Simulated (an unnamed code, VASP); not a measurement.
# Cross-check of AlClO between VASP and the unnamed code

One calculation is typed for both programs; each brings its own data sets. How far apart do they land? Of the first pair: The structure shown is the start of the unnamed-code relaxation below; VASP solves that cell, so the two are compared at the walk's first step.

Program: the unnamed code. Level of theory: plane waves, with VASP 6.6.1 beside it; RPBE. Results are calculated unless marked as measured.

### 1. The starting structure

The cell holds 3 atoms: 1 Cl, 1 Al and 1 O. Cell: a = 3.626 Å, b = 3.191 Å, c = 27.085 Å, α = 90.0°, β = 90.0°, γ = 90.0°. Vacuum lies along c. The height across the vacuum is the one that the program set for its solve, not the one typed.

Structure file:

```cif
data_structure
_symmetry_space_group_name_H-M 'P 1'
_symmetry_Int_Tables_number 1
_cell_length_a 3.6263
_cell_length_b 3.1911
_cell_length_c 27.0845
_cell_angle_alpha 90.000
_cell_angle_beta 90.000
_cell_angle_gamma 90.000
_cell_volume 313.41
loop_
_atom_site_label
_atom_site_type_symbol
_atom_site_fract_x
_atom_site_fract_y
_atom_site_fract_z
_atom_site_occupancy
Cl1 Cl 0.00000 0.50000 0.35704 1
Al2 Al 0.00000 0.00000 0.30023 1
O3 O 0.50000 0.00000 0.29641 1
```

### 2. The unnamed code: relaxation, RPBE

The unnamed code runs on its default PAW (the set named soft_2) files.

The two programs are compared at the cell with which this relaxation starts, whose forces are those of its first step.

Contents of input.yaml:

```yaml
crystal:
  lattice:
    - [3.62625, 0.0, 0.0]
    - [0.0, 3.1911, 0.0]
    - [0.0, 0.0, 17.6983]
  atoms:
    - { symbol: Cl, position: [0.0, 0.5, 0.54639587] }
    - { symbol: Al, position: [0.0, 0.0, 0.45945586] }
    - { symbol: O, position: [0.5, 0.0, 0.45360413] }
  periodic: [true, true, false]
kpoints:
  mp_grid: { grid: [6, 7, 1] }
scf:
  occupations: { method: fermi_dirac, width: 0.05 }
hamiltonian:
  xc: rpbe
output:
  forces: true
  stress: true
  write_density: true
  write_potential: true
  elf: true
  volumetric_format: npy
relax:
  f_tol: 0.02
  max_steps: 50
  cell: {}
```

Launch:

```console
> dft run input.yaml --threads 1 --pin off --max-ram 4096MiB --backend cpu --events-out ev --progress --plain --runs-dir out
```

Numbers of over 12 decimals in the logs are rounded to 6 here.

Log:

```text
Warning: crystal.periodic: the lattice vector that does not repeat stood 0.000° off the slab's normal, 17.698 Å along it as the deck builds it. The run solves the slab on a vector along the normal, 27.085 Å long, with every atom where it was (on the deck's vector they left 16.06 Å outside them, and the widest stretch free of ions among them is 1.54 Å). A fractional position that the run reports is one of the run's ce [...]
crystal.periodic: the lattice vector that does not repeat stood 0.000° off the slab's normal, 17.698 Å along it as the deck builds it. The run solves the slab on a vector along the normal, 27.085 Å long, with every atom where it was (on the deck's vector they left 16.06 Å outside them, and the widest stretch free of ions among them is 1.54 Å). A fractional position that the run reports is one of the run's cell, which [...]
Engine: dft, aarch64-unknown-linux-gnu
Pseudopotentials: kind: paw
Pseudopotential: Cl, paw, valence charge 7, recommended cutoff 420 eV (normal), Cl.paw
Pseudopotential: Al, paw, valence charge 3, recommended cutoff 420 eV (normal), Al.paw
Pseudopotential: O, paw, valence charge 6, recommended cutoff 420 eV (normal), O.paw
Functional definition: RPBE
  parameter kappa = 0.804
  parameter beta = 0.066725
  exchange = rpbe_x(kappa = kappa, mu = beta*pi^2/3)
  correlation = pbe_c(beta = beta)
Crystal: 3 atoms, lattice volume = 313.415 Å³
Basis set: ecut = 420 eV, 6049 PW (Γ), exchange–correlation on 50×48×384 points (8 copies of the dense FFT grid, shifted against one another)
Bands: 12, of which v1, the nominal top of the filled ones, is band 8 counted from 1 (7 counted from 0)
Symmetry: 4 space group operations
Space group: Pmm2 (ITA 25), of the structure as read, at distance tolerance 6.8e-5 Å
k-points: 16 of 42
Non-local potential: Cl, projectors of the file, l = 0: 2, l = 1: 2, l = 2: 2
Non-local potential: Al, projectors of the file, l = 0: 2, l = 1: 2, l = 2: 1
Non-local potential: O, projectors of the file, l = 0: 2, l = 1: 2, l = 2: 1
PAW form: soft (Blöchl's): semilocal exchange-correlation on the pseudo side does not see the compensation charge
PAW frozen core: Cl, regenerated for the run's functional, and the local potential with it (the file was generated under x = pbe(κ = 0.804, μ = 0.219515), c = pbe(β = 0.066725))
PAW frozen core: Al, regenerated for the run's functional, and the local potential with it (the file was generated under x = pbe(κ = 0.804, μ = 0.219515), c = pbe(β = 0.066725))
PAW frozen core: O, regenerated for the run's functional, and the local potential with it (the file was generated under x = pbe(κ = 0.804, μ = 0.219515), c = pbe(β = 0.066725))
PAW one-centre angular grid: Cl, 110 points (default); XC on 64 Gauss nodes
PAW one-centre angular grid: Al, 110 points (default); XC on 64 Gauss nodes
PAW one-centre angular grid: O, 110 points (default); XC on 64 Gauss nodes
[...]
Crystal: 3 atoms, lattice volume = 311.100 Å³
Basis set: ecut = 420 eV, 5989 PW (Γ), exchange–correlation on 48×48×384 points (8 copies of the dense FFT grid, shifted against one another)
iter 1 solved again at ethr=6.96e-6 eV; its pass at ethr=3.10e-3 eV (dr2=1.11e-3 eV) is discarded
SCF iter   1: F=—  HF=-2196.554841 eV  |F-HF|=—  |Δ(HF+E_count)|=         —  Δρ=5.20e-4  dr2=1.13e-3  ethr=6.96e-6  ⟨swp⟩=2.2  Hψ=1775  notcnv=0
preconditioner: auto → none  [insulator: Δε(μ)=4.392 eV  Ē_g=12.893 eV  σ=0.050 eV  W_gap=1.00  n_scr=14 (ndim 8)  ℏωp=8.4 eV  f_vac=0.789  D(μ)=0.00/eV (n_scr^D=0)  ε∞_Penn≈1.4]
SCF iter   2: F=—  HF=-2196.554846 eV  |F-HF|=—  |Δ(HF+E_count)|=   4.73e-6  Δρ=4.61e-4  dr2=6.91e-4  ethr=6.96e-6  ⟨swp⟩=2.4  Hψ=327  notcnv=0
SCF iter   3: F=—  HF=-2196.554740 eV  |F-HF|=—  |Δ(HF+E_count)|=   1.06e-4  Δρ=1.62e-4  dr2=1.01e-4  ethr=4.32e-6  ⟨swp⟩=2.7  Hψ=307  notcnv=0
SCF iter   4: F=—  HF=-2196.554816 eV  |F-HF|=—  |Δ(HF+E_count)|=   7.57e-5  Δρ=5.54e-5  dr2=1.11e-5  ethr=6.32e-7  ⟨swp⟩=2.7  Hψ=340  notcnv=0
SCF iter   5: F=—  HF=-2196.554821 eV  |F-HF|=—  |Δ(HF+E_count)|=   4.81e-6  Δρ=1.90e-5  dr2=6.54e-7  ethr=6.95e-8  ⟨swp⟩=2.3  Hψ=329  notcnv=0
SCF iter   6: F=-2196.554822 eV  HF=-2196.554822 eV  |F-HF|=3.15e-8  |Δ(HF+E_count)|=   1.11e-6  Δρ=4.80e-6  dr2=5.81e-8  ethr=1.87e-9  ⟨swp⟩=12.4  Hψ=1560  notcnv=0
SCF 9 converged in 6 iterations: F = -2196.554822 eV  dr2 = 5.81e-8
  greatest PAW one-centre occupation: 0.913 electrons in one spin orbital (limit 2), on the Cl atom at site 0 (counted from 0), in its partial waves of l = 0
relax step   9: F+E_penalty+E_count = -2196.55482210 eV  Δ(F+E_penalty+E_count) = -1.643e-3 eV  max|allowed force component| = 5.285e-3 eV/Å  Δτ_max = 0.0096 Å  P = +0.060 N/m  Ω = 311.100 Å³  energy of the carried Pulay correction = -8.456e-4 eV  fix = [c, alpha, beta]  reactions: c +0.000 N/m  (6 SCF iters, dr2 threshold 3.00e-7 eV, accepted)
[...]
relax step  10: F+E_penalty+E_count = -2196.55470882 eV  Δ(F+E_penalty+E_count) = +1.133e-4 eV  max|allowed force component| = 4.251e-4 eV/Å  Δτ_max = 0.0030 Å  P = +0.000 N/m  Ω = 312.069 Å³  energy of the carried Pulay correction = -1.072e-3 eV  fix = [c, alpha, beta]  reactions: c +0.000 N/m  (6 SCF iters, dr2 threshold 1.79e-8 eV, accepted)
[...]
relax step  11: F+E_penalty+E_count = -2196.55592132 eV  Δ(F+E_penalty+E_count) = -1.212e-3 eV  max|allowed force component| = 3.167e-4 eV/Å  Δτ_max = 0.0000 Å  P = +0.025 N/m  Ω = 312.069 Å³  fix = [c, alpha, beta]  reactions: c +0.000 N/m  stress off target by 4.18e-2 N/m on what of the cell is left free  SCF on the basis re-selected at this cell (its energy is not comparable with the rows above)  (7 SCF iters)
basis re-selected at this cell: Δ(F+E_penalty+E_count) = -1.212e-3 eV, ΔP = +0.025 N/m vs the last step (what re-selecting the basis moved, of the pressure what is left beyond the Pulay correction that the steps carried, after the strain that the cell walked since its last selection, with what the two solves' SCF thresholds leave and, on support functions, any second-order correction that the steps lacked; it is no measure of the basis error at this ecutwfc). The dense FFT grid was sized anew with the basis: this SCF ran on 24×25×192 points, the steps before it on 24×24×192, so part of this shift can come from that change (see relax.cell in the input reference). [rest of the remark cut]
SCF converged after 7 iterations
Free energy (F): -2196.555921 eV
Harris-Foulkes:  -2196.555921 eV  (|F-HF|=1.09e-11)
Internal energy: -2196.555921 eV  (E = F + TS)
E sigma→0 (E₀):  -2196.555921 eV
Fermi energy:    -5.121563 eV
--- Per-component energies (eV) ---
  E_band       = -202.724069
  E_kinetic    = 361.902040
  E_local      = -11792.710270  (includes V_loc(G=0)·N_el)
  E_nonlocal   = 84.221292
  E_hartree    = 5712.399884
  E_xc         = -221.913232
  E_vxc        = -245.614912  (∫ρ·V_xc dr)
  E_paw        = -1292.477481  (= ΣΔE_a)
  E_vpaw       = -35.324530  (= ΣTr[D̂ρ^β])
  E_aug_tail   = 0.002551  (compensation charges beyond the density's cutoff)
  E_ewald      = 4952.099383
  E_core_change = -0.080089  (= ΣΔE_core)
  E_smearing   = -0.000000  (= −TS)
  E_closure    = -0.000000  (closes the sum)
  Σ components = -2196.555921   (vs F -2196.555921, Δ=0.00e0)
--- Forces (eV/Å), atoms counted from 1 ---
  atom   1  Cl     0.00000000     0.00000000    -0.00031701
  atom   2  Al     0.00000000     0.00000000     0.00001102
  atom   3  O      0.00000000     0.00000000     0.00030498
  max |Σ_I F_I| component: 1.02e-6 eV/Å
--- 2D stress c σ (N/m, compression-positive) ---
        0.008669       0.000000       0.000000
        0.000000       0.041848       0.000000
        0.000000       0.000000       0.000000
  P = ½ c Tr σ = 0.0253 N/m
--- Band table (eV; the first three rows and the last of 16) ---
  k-point 0: bands = [... 4 lower, -9.9248, -8.3365, -7.6613, -7.4492, -2.9694, -1.4717 (-1.4717°), -0.7100, 0.1584]
  k-point 1: bands = [... 4 lower, -9.9419, -8.1991, -7.7767, -7.4273, -2.4711, -0.9158 (-0.9158°), -0.5312, 0.3895]
  k-point 2: bands = [... 4 lower, -9.8974, -8.1795, -7.8417, -7.3769, -1.6938, -0.2758 (-0.2761°), 0.6348, 1.0189]
  k-point 15: bands = [... 4 lower, -10.1797, -9.5384, -8.2221, -7.8916, -0.3736, -0.3030, 0.5028, 2.6022]
  ° read free of the cell's end (the report's vacuum.weakly_bound_levels)
--- Relaxed structure (9 steps of the walk, 9 accepted, 2 SCFs on fresh bases) ---
  F+E_penalty+E_count = -2196.55592132 eV   max|allowed force component| = 3.167e-4 eV/Å   (the final SCF, on the basis selected at the relaxed cell)
  cell:  # Å, volume = 312.0691 Å³
    - [3.187414, 0.0, 0.0]
    - [0.0, 3.614858, 0.0]
    - [0.0, 0.0, 27.084512]
  atoms:
    - { symbol: Cl, position: [0.0, 0.5, 0.362490] }
    - { symbol: Al, position: [0.0, 0.0, 0.307610] }
    - { symbol: O, position: [0.5, 0.0, 0.283577] }
```

Wall time 60 s (1 thread of Arm Neoverse V2, shared host); peak memory 0.43 GiB.

Reading the cycles: dr2 is the Hartree energy of the density residual (eV), the measure of convergence; HF is the Harris–Foulkes estimate of the energy, which meets the free energy F at convergence.

### 3. VASP: single point, RPBE, start cell, pair 1

The same cell, functional, mesh and smearing now go to VASP, with its own data sets.

Lines of VASP's logs that name or quote its potential files are left out.

Contents of INCAR:

```
SYSTEM = AlClO
PREC = Accurate
ENCUT = 520
EDIFF = 1E-06
NELM = 120
ISMEAR = -1
SIGMA = 0.05
LREAL = .FALSE.
ALGO = Normal
GGA = RP
NBANDS = 14
LORBIT = 11
LWAVE = .FALSE.
LCHARG = .FALSE.
ISIF = 2
LDIPOL = .TRUE.
IDIPOL = 3
DIPOL = 0.5 0.5 0.318
LVHAR = .TRUE.
LASPH = .TRUE.
GGA_COMPAT = .FALSE.
EFERMI = MIDGAP
NELMDL = -8
```

Contents of POSCAR:

```
AlClO
1.0
    3.6262500000      0.0000000000      0.0000000000
    0.0000000000      3.1911000000      0.0000000000
    0.0000000000      0.0000000000     27.0845120000
Cl Al O
1 1 1
Direct
    0.0000000000      0.5000000000      0.3570408800
    0.0000000000      0.0000000000      0.3002301832
    0.5000000000      0.0000000000      0.2964063742
```

Contents of KPOINTS:

```
Automatic mesh
0
Gamma
6 7 1
0 0 0
```

The projector-augmented-wave data sets are Cl, Al and O (PBE family, release 64).

Launch:

```console
> mpirun -np 1 vasp_std
```

Log:

```text
[banner, memory and clock lines left out]
running    1 mpi-ranks, on    1 nodes
 distrk:  each k-point on    1 cores,    1 groups
 distr:  one band on    1 cores,    1 groups

 POSCAR found type information on POSCAR ClAlO
 POSCAR found :  3 types and       3 ions
|                                                                             |
|               ----> ADVICE to this user running VASP <----                  |
|                                                                             |
|     You enforced a specific xc type in the INCAR file but a different       |
|     [... a line on the potential file left out ...]
|     I HOPE YOU KNOW WHAT YOU ARE DOING!                                     |
|                                                                             |

 LDA part: xc-table for (Slater+PW92), standard interpolation
 POSCAR, INCAR and KPOINTS ok, starting setup
 FFT: planning ... GRIDC
 FFT: planning ... GRID_SOFT
 FFT: planning ... GRID
 WAVECAR not read
 entering main loop
       N       E                     dE             d eps       ncg     rms          rms(c)
DAV:   1     0.147818204700E+03    0.14782E+03   -0.49187E+03   464   0.771E+02
DAV:   2     0.576841097067E+01   -0.14205E+03   -0.12938E+03   840   0.156E+02
DAV:   3    -0.171237955095E+02   -0.22892E+02   -0.22665E+02   562   0.883E+01
DAV:   4    -0.176770828998E+02   -0.55329E+00   -0.55237E+00   598   0.165E+01
DAV:   5    -0.176883787637E+02   -0.11296E-01   -0.11294E-01   594   0.231E+00
DAV:   6    -0.176887442199E+02   -0.36546E-03   -0.36544E-03   592   0.447E-01
DAV:   7    -0.176887598207E+02   -0.15601E-04   -0.15600E-04   612   0.876E-02
DAV:   8    -0.176887605619E+02   -0.74116E-06   -0.74104E-06   608   0.198E-02    0.109E+01
DAV:   9    -0.145868465179E+02    0.31019E+01   -0.12058E+01   574   0.287E+01    0.538E+00
DAV:  10    -0.144898133514E+02    0.97033E-01   -0.71896E-01   598   0.612E+00    0.339E+00
DAV:  11    -0.144147881896E+02    0.75025E-01   -0.36146E-01   580   0.496E+00    0.912E-01
DAV:  12    -0.144032320713E+02    0.11556E-01   -0.23734E-02   630   0.149E+00    0.479E-01
DAV:  13    -0.144004509564E+02    0.27811E-02   -0.14796E-02   574   0.796E-01    0.176E-01
DAV:  14    -0.144001638030E+02    0.28715E-03   -0.18006E-03   598   0.283E-01    0.923E-02
[...]
DAV:  20    -0.143988700600E+02   -0.14816E-03   -0.24680E-05   490   0.224E-02    0.289E-03
DAV:  21    -0.143990133672E+02   -0.14331E-03   -0.90380E-06   520   0.127E-02    0.350E-03
DAV:  22    -0.143990694632E+02   -0.56096E-04   -0.24684E-06   514   0.586E-03    0.116E-03
DAV:  23    -0.143991145382E+02   -0.45075E-04   -0.29059E-06   530   0.667E-03    0.170E-03
DAV:  24    -0.143991305397E+02   -0.16002E-04   -0.84627E-07   466   0.539E-03    0.587E-04
DAV:  25    -0.143991337134E+02   -0.31736E-05   -0.75482E-08   440   0.180E-03    0.332E-04
DAV:  26    -0.143991360937E+02   -0.23804E-05   -0.54391E-08   398   0.100E-03    0.153E-04
DAV:  27    -0.143991368268E+02   -0.73304E-06   -0.20793E-08   404   0.714E-04
   1 F= -.14399137E+02 E0= -.14399137E+02  d E =-.872515E-10
```

Hardware: 1 MPI rank of Intel Xeon Platinum 8488C (Sapphire Rapids), shared host.

(Continued in part 2 of 2.)

[Lines on the potential files, build, host, timing and source positions are cut from VASP's logs without a mark.]

[Logs are printed without paths, hosts, clocks, repeated set-up lines and the standing remarks that a program may print on its own settings, such as how far it seeks lower states.]

[Hosts, paths, dates, database ids (printed as entryN), source tags and the programs' standing remarks are cut or masked in the printed files.]

[VASP runs that did not converge can be left out without a line of their own.]
